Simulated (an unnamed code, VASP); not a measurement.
# ZnS: VASP beside the unnamed code, part 3 of 3

One calculation is typed for both programs; each brings its own data sets. How far apart do they land? The cell is taken from a series of runs on this material, whose earlier steps may have relaxed, scaled, displaced or heated it; both programs get it as it stands.

VASP 6.6.1 and the unnamed code.

So far: The starting structure; the unnamed code: dielectric response, PBEsol; VASP: dielectric response, PBEsol; Comparison.

### Step 5. VASP: dielectric response, LDA

Level of this step: LDA; plane waves and PAW (Zn, S) (VASP).

The response to a field tests empty states and converges slowly with the mesh. The cell compared in this pair holds 39.45 Å³, against 38.40 Å³ for the pair before.

Input file INCAR:

```
SYSTEM = ZnS
PREC = Accurate
ENCUT = 400
EDIFF = 1E-08
NELM = 120
ISMEAR = 0
SIGMA = 0.01
LREAL = .FALSE.
ALGO = Normal
GGA = CA
NBANDS = 15
LORBIT = 11
LWAVE = .FALSE.
LCHARG = .FALSE.
ISIF = 2
LEPSILON = .TRUE.
LASPH = .TRUE.
GGA_COMPAT = .FALSE.
EFERMI = MIDGAP
KPAR = 2
```

Input file POSCAR:

```
ZnS
1.0
    0.0000000000      2.7020000000      2.7020000000
    2.7020000000      0.0000000000      2.7020000000
    2.7020000000      2.7020000000      0.0000000000
Zn S
1 1
Direct
    0.2500000000      0.2500000000      0.2500000000
    0.0000000000      0.0000000000      0.0000000000
```

Input file KPOINTS:

```
Automatic mesh
0
Gamma
7 7 7
0 0 0
```

PAW data sets: Zn and S (LDA family, release 64).

Launch:

```console
mpirun -np 2 vasp_std
```

Numbers of over 12 decimals in the logs are rounded to 6 here.

The program printed:

```text
[banner, memory and clock lines left out]
running    2 mpi-ranks, on    1 nodes
[...]
LDA part: xc-table for (Slater(with rela. corr.)+CA(PZ))
 , standard interpolation
 POSCAR, INCAR and KPOINTS ok, starting setup
[...]
entering main loop
       N       E                     dE             d eps       ncg     rms          rms(c)
DAV:   1     0.703220100237E+02    0.70322E+02   -0.73993E+03   608   0.117E+03
DAV:   2    -0.416794716392E+01   -0.74490E+02   -0.70061E+02   677   0.234E+02
DAV:   3    -0.855920806350E+01   -0.43913E+01   -0.43716E+01   740   0.575E+01
DAV:   4    -0.860153401196E+01   -0.42326E-01   -0.42318E-01   712   0.589E+00
[...]
DAV:  12    -0.817501195749E+01   -0.10865E-06   -0.79846E-07   698   0.689E-03    0.165E-03
DAV:  13    -0.817501193368E+01    0.23805E-07   -0.65652E-08   925   0.352E-03    0.545E-04
DAV:  14    -0.817501193369E+01   -0.79581E-11   -0.59995E-09   370   0.579E-04
   1 F= -.81750119E+01 E0= -.81750119E+01  d E =0.000000E+00
[...]
RMM:  11    -0.625286200797E+00    0.58560E-06    0.13792E-06  3193   0.193E-04    0.170E-05
RMM:  12    -0.625285942838E+00    0.25796E-06    0.16819E-06  1931   0.891E-05    0.334E-06
 change of polarisation eV/A/(eV/A) component  2 :     0.311     1.188     0.109
 dielectric tensor                  component  2 :     1.427     6.448     0.499
 Linear response to external field, progress :
  Direction:   3
       N       E                     dE             d eps       ncg     rms          rms(c)
RMM:   1    -0.606547220335E+00   -0.60655E+00   -0.24905E+00  2589   0.374E+00
RMM:   2    -0.646707108706E+00   -0.40160E-01   -0.15760E-02  3482   0.818E-01    0.147E+00
RMM:   3    -0.609825420098E+00    0.36882E-01   -0.25966E-02  3345   0.859E-01    0.774E-01
RMM:   4    -0.616721709986E+00   -0.68963E-02   -0.19330E-02  3415   0.732E-01    0.183E-01
[...]
RMM:  10    -0.625286970698E+00   -0.44721E-05    0.16590E-06  3369   0.397E-04    0.181E-04
RMM:  11    -0.625286581804E+00    0.38889E-06    0.62011E-07  3201   0.193E-04    0.182E-05
RMM:  12    -0.625286290300E+00    0.29150E-06    0.18222E-06  1963   0.893E-05    0.333E-06
 change of polarisation eV/A/(eV/A) component  3 :     0.237     0.221     1.188
 dielectric tensor                  component  3 :     1.087     1.013     6.448
 Born effective charges drift removed
```

Parts of OUTCAR (step 5):

```text
  Total       -1.1292461     -1.1292461     -1.1292461      0.0000000      0.0000000      0.0000000
  in kB      -45.8577922    -45.8577922    -45.8577922      0.0000000      0.0000000      0.0000000
  external PRESSURE =     -45.8577922 kB  Pullay stress =       0.0000000 kB

 POSITION                                       TOTAL-FORCE (eV/Angst)
 -----------------------------------------------------------------------------------
      1.35100      1.35100      1.35100         0.000000      0.000000     -0.000000
      0.00000      0.00000      0.00000        -0.000000     -0.000000      0.000000
 -----------------------------------------------------------------------------------
    total drift:                               -0.000000     -0.000000     -0.000000

 MACROSCOPIC STATIC DIELECTRIC TENSOR (including local field effects in DFT)
 ------------------------------------------------------
           6.447582    -0.000000     0.000000
           0.000000     6.447582     0.000000
          -0.000000    -0.000000     6.447582
 ------------------------------------------------------

[... 1 part as in an earlier step ...]

[... 1 further part left out ...]
```

### Step 6. The unnamed code: dielectric response, LDA

The same cell, functional (in two slightly different forms) and mesh now go to the unnamed code, which takes its cutoff from its data sets.

The cell is taken from a series of runs on this material, whose earlier steps may have relaxed, scaled, displaced or heated it; both programs get it as it stands.

Input file input.yaml:

```yaml
crystal:
  lattice:
    - [0.0, 2.702, 2.702]
    - [2.702, 0.0, 2.702]
    - [2.702, 2.702, 0.0]
  atoms:
    - { symbol: Zn, position: [0.25, 0.25, 0.25] }
    - { symbol: S, position: [0.0, 0.0, 0.0] }
kpoints:
  mp_grid: { grid: [7, 7, 7] }
scf:
  occupations: { method: fixed }
hamiltonian:
  xc: lda
  pseudopotentials: { kind: paw }
dielectric: {}
```

Launch:

```console
dft run input.yaml --threads 4 --pin off --max-ram 8192MiB --backend cpu --events-out ev --progress --plain --runs-dir out
```

The program printed:

```text
[...]
Crystal: 2 atoms, lattice volume = 39.454 Å³
Basis set: ecut = 420 eV, 749 PW (Γ), exchange–correlation on 54×54×54 points (8 copies of the dense FFT grid, shifted against one another)
Bands: 13, of which v1, the nominal top of the filled ones, is band 9 counted from 1 (8 counted from 0)
Symmetry: 24 space group operations
k-points: 64 of 343 (irreducible under 4 space group operations, time reversal used)
[...]
6.228330     0.000000     0.000000
        0.000000     6.228330     0.000000
        0.000000     0.000000     6.228330
  Born effective charges Z* (e; rows j = field, columns β = displacement):
    site 0:
         1.98618    0.00000   -0.00000
         0.00000    1.98618    0.00000
        -0.00000    0.00000    1.98618
    site 1:
        -1.98618   -0.00000    0.00000
        -0.00000   -1.98618   -0.00000
         0.00000   -0.00000   -1.98618
  Z* charge neutrality: 8.275e-6 e pre-enforcement
[...]
[key lines of the parts left out:]
SCF converged after 8 iterations
Free energy (F): -4117.403695 eV
Fermi energy:    5.507422 eV
```

Elapsed: 9.6 s, on 4 threads of Arm Neoverse V1, shared host; peak memory 0.41 GiB.

### Step 7. Comparison

What differs besides the data sets and the points named for the pairs above, as far as they apply: the two LDA forms differ slightly; VASP's log shows a relativistic correction to its local exchange, the unnamed code's none. Total energies have different zeros and are not compared.

Both answers:

```csv
quantity,unnamed code,VASP,difference
ε∞ xx,6.23,6.45,-3.40 %
ε∞ yy,6.23,6.45,-3.40 %
ε∞ zz,6.23,6.45,-3.40 %
```

### Step 8. Outcome

* difference in ε∞ xx (dielectric response, PBEsol): -3.1 %
* difference in ε∞ xx (dielectric response, LDA): -3.4 %

In words: The difference in ε∞ xx is -3.4 % (dielectric response, LDA), within the 5 % picked in this series as the mark of a large difference. How closely two codes agree says nothing of how well the functional describes the real material.

[Lines on the potential files, build, host, timing and source positions are cut from VASP's logs without a mark.]

[Logs are printed without paths, hosts, clocks, repeated set-up lines and the standing remarks that a program may print on its own settings, such as how far it seeks lower states.]

[Hosts, paths, dates, database ids (printed as entryN), source tags and the programs' standing remarks are cut or masked in the printed files.]

[VASP runs that did not converge can be left out without a line of their own.]
